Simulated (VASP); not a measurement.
## Na2CdSn under changes of volume

One of the cells (27.799 Å³/atom); the others are scaled copies at fixed shape and fractional positions:

```xyz
8
Lattice="5.0230 0.0000 0.0000 -2.5115 4.3501 0.0000 0.0000 0.0000 10.1780" Properties=species:S:1:pos:R:3 pbc="T T T"
Sn    2.5115    1.4500    2.5445
Sn    0.0000    2.9001    7.6335
Cd    0.0000    0.0000    7.6335
Cd    0.0000    0.0000    2.5445
Na    2.5115    1.4500    5.9195
Na    0.0000    2.9001    0.8305
Na    2.5115    1.4500    9.3474
Na    0.0000    2.9001    4.2585
```

```yaml
Program: VASP 6.6.1
Functional: PBE
Potentials_or_basis: VASP PAW PBE potentials, release 64 (Sn_d, Cd, Na_pv)
Cutoff: 520 eV
k_mesh: 6 × 6 × 3
Occupations: fermi-dirac, width 0.05 eV
Spin: no spin polarisation
```

| volume (Å³/atom) | energy over the lowest point (meV/atom) | pressure (GPa) | largest force (eV/Å) |
| --- | --- | --- | --- |
| 25.619 | 24.38 | 3.0 | 0.054 |
| 26.164 | 15.27 | 2.3 | 0.039 |
| 26.709 | ? | ? | ? |
| 27.799 | 1.23 | 0.5 | 0.005 |
| 28.345 | 0.00 | 0.1 | 0.003 |
| 28.890 | 0.31 | -0.3 | 0.011 |

Q: What does the run at 26.709 Å³/atom give?

A: Energy over the lowest point 8.62 meV/atom; pressure 1.6 GPa; largest force 0.026 eV/Å.

Worked out: A Birch-Murnaghan fit of order 3 (a polynomial in V^(-2/3)) to the other rows has its minimum at 28.51 Å³/atom with B0 = V·E''(V) = 21 GPa and B' = 5.9 at fixed shape and positions, which overstates the stiffness. It gives 8.58 meV/atom at 26.709 Å³/atom, against the run's 8.62, and -dE/dV = 1.6 GPa, against 1.6.

Energies are extrapolated to zero smearing.

Timing: 6 timed runs behind this (PBE equation of state; inputs of 8 atoms) took 1.7 to 3.1 min of wall time each (median 2.7 min), on one MPI rank of Intel Xeon Platinum 8488C (Sapphire Rapids). Launch command: `mpirun -np 1 vasp_std > vasp.out`. The hosts were shared with other jobs.
